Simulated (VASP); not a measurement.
# TaRu: the relaxed cell at several levels, part 3 of 3

Which functional gives the lattice of TaRu as experiment finds it, and is a dearer one worth its cost? LASPH is on for some levels and off for others; the table marks which. The start is a cell from a database of measured crystal structures.

VASP 6.6.1, plane waves and PAW; the level of theory is named at each step.

Still holding for the runs below: This run has no spin polarisation. Its electron count is odd, so without a moment it is a metal by construction. The k-mesh is coarse for a metal.

So far. Step 3 (Relaxation with LDA): It ends at 15.24 Å³/atom, -3.5 % from the start, with -0.01 GPa left. The conventional cell has a = 3.023 and c = 3.335 Å. Step 4 (Relaxation with PBE): It ends at 15.99 Å³/atom, +1.2 % from the start, with 0.02 GPa left. The conventional cell has a = 3.067 and c = 3.399 Å.

## (5) Relaxation with r2SCAN (continued)

Level of this step: r2SCAN; plane waves and PAW (Ta_pv, Ru_pv) (VASP).

The steps of the relaxation:

```tsv
step	energy less that of the first step (eV)	largest force (eV/Å)	pressure (GPa)	volume (Å³)
1	0.0000	0.0000	-0.32	31.59
2	0.0002	0.0000	0.92	31.44
3	-0.0001	0.0000	0.09	31.54
4	-0.0001	0.0000	0.01	31.55
```

```tsv
conventional cell, symmetrised	before	after	change
a (Å)	3.053	3.054	+0.0 %
b (Å)	3.053	3.054	+0.0 %
c (Å)	3.389	3.383	-0.2 %
volume (Å³/atom)	15.79	15.77	-0.1 %
```

Final coordinates:

```xyz
2
Lattice="3.0539 0.0000 0.0000 0.0000 3.0539 0.0000 0.0000 0.0000 3.3826" Properties=species:S:1:pos:R:3 pbc="T T T"
Ta    1.5269    1.5269    1.6913
Ru    0.0000    0.0000    0.0000
```

It ends at 15.77 Å³/atom, -0.1 % from the start, with 0.01 GPa left. The conventional cell has a = 3.054 and c = 3.383 Å.

## (6) Relaxation with PBEsol + D3(BJ)

This step: PBEsol with D3(BJ); plane waves and PAW (Ta_pv, Ru_pv) (VASP 6.6.1).

A dispersion term adds the long-range attraction that semilocal functionals lack. D3 with Becke-Johnson damping keeps a finite attraction at short range.

File INCAR:

```
SYSTEM = TaRu
PREC = Accurate
ENCUT = 520
EDIFF = 1E-06
NELM = 100
ISMEAR = -1
SIGMA = 0.05
LREAL = .FALSE.
ALGO = Normal
GGA = PS
IVDW = 12
NBANDS = 18
LORBIT = 11
LWAVE = .FALSE.
LCHARG = .FALSE.
KPAR = 2
IBRION = 2
NSW = 60
ISIF = 3
EDIFFG = -0.01
```

File POSCAR:

```
TaRu
1.0
    3.0530000000      0.0000000000      0.0000000000
    0.0000000000      3.0530000000      0.0000000000
    0.0000000000      0.0000000000      3.3890000000
Ta Ru
1 1
Direct
    0.5000000000      0.5000000000      0.5000000000
    0.0000000000      0.0000000000      0.0000000000
```

File KPOINTS:

```
Automatic mesh
0
Gamma
7 7 7
0 0 0
```

PAW data sets: Ta_pv and Ru_pv (PBE family, release 64).

On the command line:

```bash
$ mpirun -np 2 vasp_std
```

Output:

```text
[banner, memory and clock lines left out]
running    2 mpi-ranks, on    1 nodes
[...]
[... a notice as in an earlier step ...]

 LDA part: xc-table for (Slater+PW92), standard interpolation
 POSCAR, INCAR and KPOINTS ok, starting setup
[...]
entering main loop
       N       E                     dE             d eps       ncg     rms          rms(c)
[... 13 cycles as in an earlier step ...]
   1 F= -.24629385E+02 E0= -.24623061E+02  d E =-.246294E+02
[... from here on, the cycles between the ionic steps are left out ...]
   2 F= -.24172991E+02 E0= -.24167897E+02  d E =0.456394E+00
   3 F= -.24682752E+02 E0= -.24676626E+02  d E =-.533675E-01
   4 F= -.24682914E+02 E0= -.24676796E+02  d E =-.535294E-01
   5 F= -.24682912E+02 E0= -.24676797E+02  d E =-.535277E-01
   6 F= -.24683338E+02 E0= -.24677266E+02  d E =-.425636E-03
   7 F= -.24683343E+02 E0= -.24677272E+02  d E =-.430034E-03
   8 F= -.24683336E+02 E0= -.24677266E+02  d E =-.423963E-03
   9 F= -.24683343E+02 E0= -.24677273E+02  d E =-.430397E-03
  10 F= -.24683310E+02 E0= -.24677234E+02  d E =0.331104E-04
  11 F= -.24683351E+02 E0= -.24677279E+02  d E =-.780475E-05
[...]
reached required accuracy - stopping structural energy minimisation
```

Run time: 24 s. Hardware: 2 MPI ranks of Intel Xeon 6975P-C (Granite Rapids), shared host; peak memory 0.33 GiB; 45 s of CPU time.

From OUTCAR (step 6):

```text
 Edisp (eV)   -1.38092

 Edisp (eV)   -1.38259

  Total       0.00174     0.00174     0.00246     0.00000     0.00000     0.00000
  in kB       0.09249     0.09249     0.13054     0.00000     0.00000     0.00000
  external pressure =        0.11 kB  Pullay stress =        0.00 kB

 POSITION                                       TOTAL-FORCE (eV/Angst)
 -----------------------------------------------------------------------------------
      1.50688      1.50688      1.66238        -0.000000      0.000000      0.000000
      0.00000     -0.00000     -0.00000         0.000000     -0.000000      0.000000
 -----------------------------------------------------------------------------------
    total drift:                                0.000000      0.000000     -0.000000

  FREE ENERGIE OF THE ION-ELECTRON SYSTEM (eV)
  ---------------------------------------------------
  free  energy   TOTEN  =       -24.6833506735 eV

  energy  without entropy=      -24.6712068649  energy(sigma->0) =      -24.67727877

[... 2 parts as in an earlier step ...]

[... 2 further parts left out ...]
[key lines of the parts left out:]
E-fermi :   9.7604
```

Dispersion corrections of this kind ignore metallic screening and tend to overbind metals.

It ends at 15.10 Å³/atom, -4.4 % from the start, with 0.01 GPa left. The conventional cell has a = 3.014 and c = 3.325 Å. Against plain PBEsol, the dispersion term moves a by -0.8 % and c by -1.0 %.

## (7) The cells as a table

This step: relaxed cells at several levels; plane waves and PAW (VASP 6.6.1).

No new run; the numbers come from the runs before.

Lengths are those of the conventional cell; cost is the wall time of each run, as given at its step, times its ranks, without the set-up around it; LASPH differs between rows, which moves results and costs too. Results by level, by row:

```tsv
level	volume (Å³/atom)	change from the start (%)	a (Å)	c (Å)	cost (core minutes)	LASPH
PBEsol	15.49	-2	3.037	3.359	0.407	off
LDA	15.24	-3.5	3.023	3.335	0.66	off
PBE	15.99	1.2	3.067	3.399	0.4	off
r2SCAN	15.77	-0.1	3.054	3.383	1.3	on
PBEsol + D3(BJ)	15.1	-4.4	3.014	3.325	0.8	off
```

## (8) Results

| Quantity | Value |
| --- | --- |
| volume, PBEsol | 15.49 Å³/atom |
| volume, LDA | 15.24 Å³/atom |
| volume, PBE | 15.99 Å³/atom |
| volume, r2SCAN | 15.77 Å³/atom |
| volume, PBEsol + D3(BJ) | 15.10 Å³/atom |

What this shows: For TaRu the levels give volumes between 15.10 Å³/atom (PBEsol + D3(BJ)) and 15.99 Å³/atom (PBE), a spread of 5.9 %, while the cost of the finished runs spans a factor of 3.2. Against the volume of the start, a cell from experiment, r2SCAN comes nearest (-0.1 %) and PBEsol + D3(BJ) lies farthest (-4.4 %); thermal expansion is in that cell alone. Within 2 % of it: PBEsol, PBE and r2SCAN. The costs hold the number of ionic steps as well as the price of the functional. Against the listed lengths the levels give a from -1.3 % to +0.5 % and c from -1.9 % to +0.3 %. Adding D3(BJ) to PBEsol changes the volume by -2.5 % (a by -0.8 % and c by -1.0 %). Pairwise corrections of the D and TS kind ignore the screening in a metal, so they may overbind here. Within 0.02 Å all end in space group P4/mmm; the runs can't lower the symmetry of the start. The k-sampling is coarse for a metal, so the Fermi level, pressures and the shape of the cell carry errors. Spin-orbit coupling is left out. LASPH is on for some levels and off for others, so differences between them are not the functional's alone. Each is a single relaxation on the plane waves of the start cell, so larger changes of volume carry a basis-set error that was not tested here. Zero-point and thermal expansion are not included.

[Lines on the potential files, build, host, timing and source positions are cut from VASP's logs without a mark.]

[Logs are printed without paths, hosts, clocks, repeated set-up lines and the standing remarks that a program may print on its own settings, such as how far it seeks lower states.]

[Hosts, paths, dates, database ids (printed as entryN), source tags and the programs' standing remarks are cut or masked in the printed files.]

[A measured line is paired with the nearest computed mode of its activity, which favours agreement.]

[In band tables of VASP the shares of atoms and orbitals are scaled to a sum of 1 inside the atoms' spheres.]
